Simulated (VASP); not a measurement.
# Si (I4/mmm) in VASP: further runs

Runs on Si. Level: LDA. Tasks: single point.

Program: VASP 6.6.1. These are calculated values, not measurements. Logs are shortened: lines on timing, memory, paths and dates and some standing lists are left out, and cuts for length are marked.

### 1 The cell of the first run

The structure is tetragonal, space group I4/mmm (No. 139). The conventional cell has a = 3.435 Å, b = 3.435 Å, c = 2.370 Å, α = 90.00°, β = 90.00°, γ = 90.00°. Si (site symmetry 4/mmm) has 10 Si at 2.37 to 2.70 Å within 3.1 Å.

### 2 Single point, LDA

The input, INCAR:

```
SYSTEM = Si
ALGO = Normal ; EDIFF = 1E-6
ENCUT = 520 ; ISIF = 2
ISMEAR = 0 ; LASPH = .True.
LCHARG = .False. ; LREAL = .False.
LWAVE = .False. ; NBANDS = 8
NELM = 80 ; PREC = Accurate
SIGMA = 0.15
```

The input, KPOINTS:

```
k-points
0
Gamma
  26 26 26
  0 0 0
```

The input, POSCAR:

```
Si
1.0
   -1.7174807157      1.7174807157      1.1847545694
    1.7174807157     -1.7174807157      1.1847545694
    1.7174807157      1.7174807157     -1.1847545694
Si
1
Direct
    0.0000000000      0.0000000000      0.0000000000
```

Potentials or basis: VASP PAW LDA potentials, release 64 (Si).

Launch:

```console
> cat potpaw_LDA.64/Si/POTCAR > POTCAR
> mpirun -np 1 vasp_std > vasp.out
```

OUTCAR:

```text
SYSTEM = Si
   EDIFF = 1E-6
   ENCUT = 520
   ISIF = 2
   ISMEAR = 0
   LASPH = .True.
   LREAL = .False.
   NELM = 80
   PREC = Accurate

 ion  position               nearest neighbor table
   1  0.000  0.000  0.000-

  LATTYP: Found a body centered tetragonal cell.
 ALAT       =     3.4349614314
 C/A-ratio  =     0.6898211774

  Lattice vectors:

 A1 = (  -1.7174807157,   1.7174807157,   1.1847545694)
 A2 = (   1.7174807157,  -1.7174807157,   1.1847545694)
 A3 = (   1.7174807157,   1.7174807157,  -1.1847545694)

Analysis of symmetry for initial positions (statically):
=====================================================================
 Subroutine PRICEL returns:
 Original cell was already a primitive cell.

 Routine SETGRP: Setting up the symmetry group for a
 body centered tetragonal supercell.

 Subroutine GETGRP returns: Found 16 space group operations
 (whereof 16 operations were pure point group operations)
 out of a pool of 16 trial point group operations.

The static configuration has the point symmetry D_4h.

Analysis of symmetry for dynamics (positions and initial velocities):
=====================================================================
 Subroutine PRICEL returns:
 Original cell was already a primitive cell.

 Routine SETGRP: Setting up the symmetry group for a
 body centered tetragonal supercell.

 Subroutine GETGRP returns: Found 16 space group operations
 (whereof 16 operations were pure point group operations)
 out of a pool of 16 trial point group operations.

The dynamic configuration has the point symmetry D_4h.

 Subroutine INISYM returns: Found 16 space group operations
 (whereof 16 operations are pure point group operations),
 and found     1 'primitive' translations

----------------------------------------------------------------------------------------

                                     Primitive cell

  volume of cell :      13.9789

  direct lattice vectors                    reciprocal lattice vectors
    -1.717480716  1.717480716  1.184754569     0.000000000  0.291124084  0.422028336
     1.717480716 -1.717480716  1.184754569     0.291124084  0.000000000  0.422028336
     1.717480716  1.717480716 -1.184754569     0.291124084  0.291124084  0.000000000

  length of vectors
     2.702429168  2.702429168  2.702429168     0.512699862  0.512699862  0.411711628

  position of ions in fractional coordinates (direct lattice)
     0.000000000  0.000000000  0.000000000

  ion indices of the primitive-cell ions
   primitive index   ion index
                 1           1

----------------------------------------------------------------------------------------

 KPOINTS: k-points

Automatic generation of k-mesh.
 Grid dimensions read from file:
 generate k-points for:   26   26   26

 Generating k-lattice:

  Cartesian coordinates                     Fractional coordinates (reciprocal lattice)
     0.000000000  0.011197080  0.016231859     0.038461538 -0.000000000  0.000000000
     0.011197080  0.000000000  0.016231859    -0.000000000  0.038461538  0.000000000
     0.011197080  0.011197080  0.000000000     0.000000000  0.000000000  0.038461538

  Length of vectors
     0.019719225  0.019719225  0.015835063

  Shift w.r.t. Gamma in fractional coordinates (k-lattice)
     0.000000000  0.000000000  0.000000000

 Subroutine IBZKPT returns following result:
 ===========================================

 Found   1330 irreducible k-points:

 Following reciprocal coordinates:
            Coordinates               Weight
  0.000000  0.000000  0.000000      1.000000
  0.038462 -0.000000  0.000000      8.000000
  0.076923 -0.000000  0.000000      8.000000
  0.115385 -0.000000  0.000000      8.000000
  0.153846 -0.000000  0.000000      8.000000
  0.192308 -0.000000  0.000000      8.000000
[... 16 lines left out ...]
  0.346154  0.038462  0.000000     16.000000
  0.384615  0.038462  0.000000     16.000000
 [... further k-points ...]
   k-points           NKPTS =   1330   k-points in BZ     NKDIM =   1330   number of bands    NBANDS=      8
   number of dos      NEDOS =    301   number of ions     NIONS =      1
   total plane-waves  NPLWV =   8000
   dimension x,y,z NGX =    20 NGY =   20 NGZ =   20
   dimension x,y,z NGXF=    40 NGYF=   40 NGZF=   40
   ions per type =               1
   NGX,Y,Z   is equivalent  to a cutoff of  12.30, 12.30, 12.30 a.u.
   NGXF,Y,Z  is equivalent  to a cutoff of  24.61, 24.61, 24.61 a.u.
 SYSTEM =  Si
   PREC   = accura    normal or accurate (medium, high low for compatibility)
   ISTART =      0    job   : 0-new  1-cont  2-samecut
   ICHARG =      2    charge: 1-file 2-atom 10-const
   ISPIN  =      1    spin polarized calculation?
   LNONCOLLINEAR =      F non collinear calculations
   LSORBIT =      F    spin-orbit coupling
   LASPH  =      T    aspherical Exc in radial PAW
   ENCUT  =  520.0 eV  38.22 Ry    6.18 a.u.   5.02  5.02  5.02*2*pi/ulx,y,z
   NELM   =     80;   NELMIN=  2; NELMDL= -5     # of ELM steps
   EDIFF  = 0.1E-05   stopping-criterion for ELM
   LREAL  =      F    real-space projection
   EDIFFG = 0.1E-04   stopping-criterion for IOM
   NSW    =      0    number of steps for IOM
   IBRION =     -1    ionic relax: 0-MD 1-quasi-New 2-CG
   NFREE  =      0    steps in history (QN), initial steepest desc. (CG)
   ISIF   =      2    stress and relaxation
   ISYM   =      2    0-nonsym 1-usesym 2-fastsym
   POTIM  = 0.5000    time-step for ionic-motion
   TEBEG  =    0.0;   TEEND  =   0.0 temperature during run
   PSTRESS=    0.0 pullay stress
   NELECT =       4.0000    total number of electrons
   NUPDOWN=      -1.0000    fix difference up-down
   EMIN   =  10.00;   EMAX   =-10.00  energy-range for DOS
   EFERMI =   0.00;   METHOD = LEGACY
   ISMEAR =     0;   SIGMA  =   0.15  broadening in eV -4-tet -1-fermi 0-gaus
   EFERMI_NEDOS =   21; number of points for ismear=-14 and -15
   IALGO  =     38    algorithm
   IMIX   =      4    mixing-type and parameters
     AMIX     =   0.40;   BMIX     =  1.00
     AMIX_MAG =   1.60;   BMIX_MAG =  1.00
  volume/ion in A,a.u.               =      13.98        94.33
  Fermi-wavevector in a.u.,A,eV,Ry     =   1.078791  2.038620 15.834335  1.163791
  Thomas-Fermi vector in A             =   2.214739
   LORBIT       =      0    0 simple, 1 ext, 2 COOP (PROOUT), +10 PAW based schemes
   GGA     = CA    functional components
   LHFCALC =     F    Hartree Fock is set to
   AEXX    =    0.0000 exact exchange contribution
   IVDW    =     0    specifies the selected vdW correction
   LEPSILON=     F    determine dielectric tensor
   LRPA    =     F    only Hartree local field effects (RPA)
 non-spin polarized calculation
 Gauss-broadening in eV      SIGMA  =   0.15
  energy-cutoff  :      520.00
  volume of cell :       13.98
 maximum number of plane-waves:       394
   NGX = 11   NGY = 11   NGZ = 11

 number of electron       3.9999999 magnetization

 Free energy of the ion-electron system (eV)
  ---------------------------------------------------
  ext. energy  EPLUGINS =         0.00000000
  ---------------------------------------------------
  free energy    TOTEN  =        -5.50686485 eV

  energy without entropy =       -5.50246503  energy(sigma->0) =       -5.50466494

 E-fermi :  10.4983     XC(G=0): -11.3579

 val. band max:       10.4939601339   @ k =   0.2308   0.2308   0.1154
 cond. band min:      10.5026040298   @ k =  -0.3077   0.1538  -0.0000
 fundamental gap:      0.0086438959
 Fermi energy:        10.4982935565

 k-point     1 :       0.0000    0.0000    0.0000
  band No.  band energies     occupation
      1      -4.2467      2.00000
      2      18.1194      0.00000
      3      18.2456      0.00000
      4      18.2456      0.00000
      5      20.9303      0.00000
      6      27.2227      0.00000
      7      28.9973      0.00000
      8      28.9973      0.00000

 k-point     2 :       0.0385   -0.0000    0.0000
  band No.  band energies     occupation
      1      -4.1906      2.00000
      2      17.3813      0.00000
      3      18.0958      0.00000
      4      19.0770      0.00000
      5      21.0422      0.00000
      6      27.0001      0.00000
      7      28.4569      0.00000
      8      28.5576      0.00000

 k-point     3 :       0.0769   -0.0000    0.0000
  band No.  band energies     occupation
      1      -4.0223      2.00000
      2      16.6810      0.00000
      3      17.7386      0.00000
      4      20.0519      0.00000
      5      21.1971      0.00000
      6      26.3101      0.00000
      7      27.2895      0.00000
      8      27.8176      0.00000

 k-point     4 :       0.1154   -0.0000    0.0000
  band No.  band energies     occupation
      1      -3.7422      2.00000
      2      16.0795      0.00000
      3      17.3096      0.00000
      4      20.9741      0.00000
      5      21.0849      0.00000
      6      25.4292      0.00000
      7      25.9914      0.00000
      8      27.3630      0.00000

 k-point     5 :       0.1538   -0.0000    0.0000
  band No.  band energies     occupation
      1      -3.3510      2.00000
      2      15.5785      0.00000
      3      16.8782      0.00000
      4      20.0524      0.00000
      5      22.0590      0.00000
      6      24.7211      0.00000
      7      24.8471      0.00000
      8      27.3635      0.00000
[... 177 lines left out ...]
 k-point    22 :       0.3077    0.0385    0.0000
  band No.  band energies     occupation
      1      -0.0424      2.00000
      2      11.8166      0.00000
      3      14.8434      0.00000
      4      16.6322      0.00000
      5      18.3258      0.00000
      6      21.0152      0.00000
      7      27.1793      0.00000
      8      28.7722      0.00000

 k-point    23 :       0.3462    0.0385    0.0000
  band No.  band energies     occupation
      1       0.9554      2.00000
      2      10.1492      1.99900
      3      14.8961      0.00000
      4      16.3321      0.00000
      5      17.6931      0.00000
      6      20.4381      0.00000
      7      27.0676      0.00000
      8      30.3672      0.00000

 k-point    24 :       0.3846    0.0385    0.0000
  band No.  band energies     occupation
      1       2.0487      2.00000
      2       8.5481      2.00000
      3      15.0359      0.00000
      4      15.9076      0.00000
      5      17.3241      0.00000
      6      20.0043      0.00000
      7      27.0575      0.00000
      8      31.6573      0.00000

 [... further k-points ...]
[... 5 lines left out ...]
  --------------------------------------------------------------------------------------
  -------------------------------------------------------------------------------------
  Total       -0.1799723     -0.1799723      1.3599377      0.0000000      0.0000000      0.0000000
  in kB      -20.6273867    -20.6273867    155.8681800      0.0000000      0.0000000      0.0000000
  external PRESSURE =      38.2044689 kB  Pullay stress =       0.0000000 kB

 VOLUME and BASIS-vectors are now :
 -----------------------------------------------------------------------------
  energy-cutoff  :      520.00
  volume of cell :       13.98
      direct lattice vectors                 reciprocal lattice vectors
    -1.717480716  1.717480716  1.184754569     0.000000000  0.291124084  0.422028336
     1.717480716 -1.717480716  1.184754569     0.291124084  0.000000000  0.422028336
     1.717480716  1.717480716 -1.184754569     0.291124084  0.291124084  0.000000000

 POSITION                                       TOTAL-FORCE (eV/Angst)
 -----------------------------------------------------------------------------------
      0.00000      0.00000      0.00000         0.000000      0.000000      0.000000
 -----------------------------------------------------------------------------------
    total drift:                               -0.000000     -0.000000      0.000000

  FREE ENERGIE OF THE ION-ELECTRON SYSTEM (eV)
  ---------------------------------------------------
  free  energy   TOTEN  =        -5.5068648517 eV

  energy  without entropy=       -5.5024650295  energy(sigma->0) =       -5.50466494
```

It took 2.4 min on 1 thread of AMD EPYC 7R43 (Zen 3), shared host; peak memory 0.18 GiB.

Results:

| Quantity | Value |
| --- | --- |
| Free energy | -5.5069 eV |
| Pressure | 3.8 GPa |
| Band gap on the k mesh | zero (bands 2 and 3 overlap by 11.70 eV) |

Stress tensor (GPa, compression positive):
```
-2.06  0.00  0.00
 0.00 -2.06  0.00
 0.00  0.00 15.59
```

Levels at points of the mesh, in eV from the Fermi level:
```
           k point  band 1  band 2  band 3  band 4  band 5  band 6  band 7
(0.00, 0.00, 0.00)  -14.74    7.62    7.75    7.75   10.43   16.72   18.50
(0.50, 0.00, 0.00)   -6.05   -4.89    4.74    5.61    5.80    9.01   17.21
(0.50, 0.50, 0.00)   -9.63   -7.68   11.12   11.52   12.92   14.89   15.70
(0.50, 0.50, 0.50)   -3.95   -3.54   -3.54    0.64    9.05   10.67   26.47
```

### 3 Single point, LDA

The input, INCAR:

```
SYSTEM = Si
PREC = Accurate
ENCUT = 520
EDIFF = 1E-7
ISMEAR = 0
SIGMA = 0.15
LREAL = .False.
LASPH = .True.
NELM = 60
ALGO = Normal
ISIF = 2
LWAVE = .False.
LCHARG = .False.
GGA = CA
NBANDS = 8
```

The input, KPOINTS:

```
regular mesh
0
Gamma
  26 26 26
  0 0 0
```

The input, POSCAR:

```
Si
1.0
   -1.6727674492      1.6727674492      1.2489383275
    1.6727674492     -1.6727674492      1.2489383275
    1.6727674492      1.6727674492     -1.2489383275
Si
1
Direct
    0.0000000000      0.0000000000      0.0000000000
```

Potentials or basis: VASP PAW LDA potentials, release 64 (Si).

Launch:

```console
> cat potpaw_LDA.64/Si/POTCAR > POTCAR
> mpirun -np 1 vasp_std > vasp.out
```

It took 99 s on 1 thread of AMD EPYC 7R43 (Zen 3), shared host; peak memory 0.19 GiB.

It converged, with:

* Free energy: -5.5564 eV
* Pressure: 0.9 GPa
* Band gap on the k mesh: zero (bands 2 and 3 overlap by 12.44 eV)

Stress tensor (GPa, compression positive):
```
-0.93  0.00  0.00
 0.00 -0.93  0.00
 0.00  0.00  4.44
```

Levels at points of the mesh, in eV from the Fermi level:
```tsv
k point	band 1	band 2	band 3	band 4	band 5	band 6	band 7
(0.00, 0.00, 0.00)	-14.71	8.54	8.91	8.91	11.65	15.06	16.74
(0.50, 0.00, 0.00)	-6.23	-5.51	4.68	5.99	6.02	9.12	17.89
(0.50, 0.50, 0.00)	-9.09	-7.53	10.82	11.91	11.94	13.51	16.02
(0.50, 0.50, 0.50)	-3.00	-3.00	-2.77	0.91	6.51	8.63	25.66
```

### 4 Single point, LDA

The input, INCAR:

```
SYSTEM = Si
ALGO     = Normal         ! electronic algorithm
EDIFF    = 1E-7           ! SCF threshold, eV
ENCUT    = 520            ! plane-wave cutoff, eV
ISIF     = 2              ! what is computed and relaxed
ISMEAR   = 0              ! smearing method
LASPH    = .TRUE.         ! aspherical terms in the spheres
LCHARG   = .FALSE.        ! write CHGCAR
LREAL    = .FALSE.        ! projectors in reciprocal space
LWAVE    = .FALSE.        ! write WAVECAR
NBANDS   = 8              ! bands
NELM     = 60             ! most SCF steps
PREC     = Accurate       ! precision mode
SIGMA    = 0.15           ! smearing width, eV
```

The input, KPOINTS:

```
k-points
0
G
  26 26 26
  0 0 0
```

The input, POSCAR:

```
Si
1.0
   -1.5760401713      1.5760401713      1.4069464414
    1.5760401713     -1.5760401713      1.4069464414
    1.5760401713      1.5760401713     -1.4069464414
Si
1
Direct
    0.0000000000      0.0000000000      0.0000000000
```

Launch:

```console
> cat potpaw_LDA.64/Si/POTCAR > POTCAR
> mpirun -np 1 vasp_std > vasp.out
```

Wall time 1.9 min (1 thread of AMD EPYC 7R43 (Zen 3), shared host); peak memory 0.19 GiB.

The run converged. Its results:

```
Free energy            : -5.5487 eV
Pressure               : 0.2 GPa
Band gap on the k mesh : zero (bands 2 and 3 overlap by 14.94 eV)
```

Stress tensor (GPa, compression positive):
```
 1.75  0.00  0.00
 0.00  1.75  0.00
 0.00  0.00 -2.84
```

Levels at points of the mesh, in eV from the Fermi level:
| k point | band 1 | band 2 | band 3 | band 4 | band 5 | band 6 |
| --- | --- | --- | --- | --- | --- | --- |
| (0.00, 0.00, 0.00) | -14.62 | 10.95 | 11.11 | 11.11 | 12.59 | 13.85 |
| (0.50, 0.00, 0.00) | -6.56 | -6.54 | 5.08 | 6.89 | 7.34 | 9.62 |
| (0.50, 0.50, 0.00) | -7.82 | -7.08 | 7.24 | 9.55 | 10.28 | 11.16 |
| (0.50, 0.50, 0.50) | -1.56 | -1.56 | 0.00 | 1.69 | 1.84 | 4.40 |

### 5 Single point, LDA

The input, INCAR:

```
SYSTEM = Si
PREC = Accurate ; ENCUT = 520
EDIFF = 1E-6 ; ISMEAR = 0
SIGMA = 0.15 ; LREAL = .False.
LASPH = .True. ; NELM = 100
ALGO = Normal ; ISIF = 2
LWAVE = .False. ; LCHARG = .False.
GGA = CA ; NBANDS = 8
```

The input, KPOINTS:

```
regular mesh
0
Gamma
  26 26 26
  0 0 0
```

The input, POSCAR:

```
Si
1.0
   -1.6492042056      1.6492042056      1.2848820558
    1.6492042056     -1.6492042056      1.2848820558
    1.6492042056      1.6492042056     -1.2848820558
Si
1
Direct
    0.0000000000      0.0000000000      0.0000000000
```

Launch:

```console
> cat potpaw_LDA.64/Si/POTCAR > POTCAR
> mpirun -np 1 vasp_std > vasp.out
```

Run time: 2 min. Hardware: 1 thread of AMD EPYC 7R43 (Zen 3), shared host; peak memory 0.19 GiB.

Results (log left out):

| Property | Result |
| --- | --- |
| Free energy | -5.5647 eV |
| Pressure | 0.1 GPa |
| Band gap on the k mesh | zero (bands 2 and 3 overlap by 12.84 eV) |

Stress tensor (GPa, compression positive):
```
-0.51  0.00  0.00
 0.00 -0.51  0.00
 0.00  0.00  1.29
```

Levels at points of the mesh, in eV from the Fermi level:
| k point | band 1 | band 2 | band 3 | band 4 | band 5 | band 6 |
| --- | --- | --- | --- | --- | --- | --- |
| (0.00, 0.00, 0.00) | -14.68 | 9.08 | 9.51 | 9.51 | 12.34 | 14.32 |
| (0.50, 0.00, 0.00) | -6.31 | -5.79 | 4.71 | 6.19 | 6.27 | 9.21 |
| (0.50, 0.50, 0.00) | -8.79 | -7.43 | 9.83 | 11.92 | 11.95 | 12.45 |
| (0.50, 0.50, 0.50) | -2.68 | -2.68 | -2.11 | 1.08 | 5.28 | 7.58 |

### 6 Single point, LDA

The input, INCAR:

```
PREC     = Accurate       # precision mode
ENCUT    = 520            # plane-wave cutoff, eV
EDIFF    = 1E-6           # SCF threshold, eV
ISMEAR   = 0              # smearing method
SIGMA    = 0.15           # smearing width, eV
LREAL    = F              # projectors in reciprocal space
LASPH    = T              # aspherical terms in the spheres
NELM     = 100            # most SCF steps
ALGO     = Normal         # electronic algorithm
ISIF     = 2              # what is computed and relaxed
LWAVE    = F              # write WAVECAR
LCHARG   = T              # write CHGCAR
LELF     = T              # ELF
LVHAR    = T            
NBANDS   = 8              # bands
```

The input, KPOINTS:

```
regular mesh
0
Gamma
  26 26 26
```

The input, POSCAR:

```
Si
1.0
   -1.6006697772      1.6006697772      1.3639820068
    1.6006697772     -1.6006697772      1.3639820068
    1.6006697772      1.6006697772     -1.3639820068
Si
1
Direct
    0.0000000000      0.0000000000      0.0000000000
```

Potentials or basis: VASP PAW LDA potentials, release 64 (Si).

Launch:

```console
> cat potpaw_LDA.64/Si/POTCAR > POTCAR
> mpirun -np 1 vasp_std > vasp.out
```

It took 2.2 min on 1 thread of AMD EPYC 7R43 (Zen 3), shared host; peak memory 0.18 GiB.

Results (log left out):

```yaml
Free_energy: -5.5590 eV
Pressure: -0.1 GPa
Band_gap_on_the_k_mesh: zero (bands 2 and 3 overlap by 14.24 eV)
```

Stress tensor (GPa, compression positive):
```
 0.91  0.00  0.00
 0.00  0.91  0.00
 0.00  0.00 -2.22
```

Levels at points of the mesh, in eV from the Fermi level:
```
           k point  band 1  band 2  band 3  band 4  band 5
(0.00, 0.00, 0.00)  -14.64   10.28   10.64   10.64   13.08
(0.50, 0.00, 0.00)   -6.48   -6.32    4.91    6.62    6.95
(0.50, 0.50, 0.00)   -8.15   -7.21    8.03   10.46   11.01
(0.50, 0.50, 0.50)   -1.96   -1.96   -0.72    1.47    2.93
```

(Part 1 of 2 ends here.)
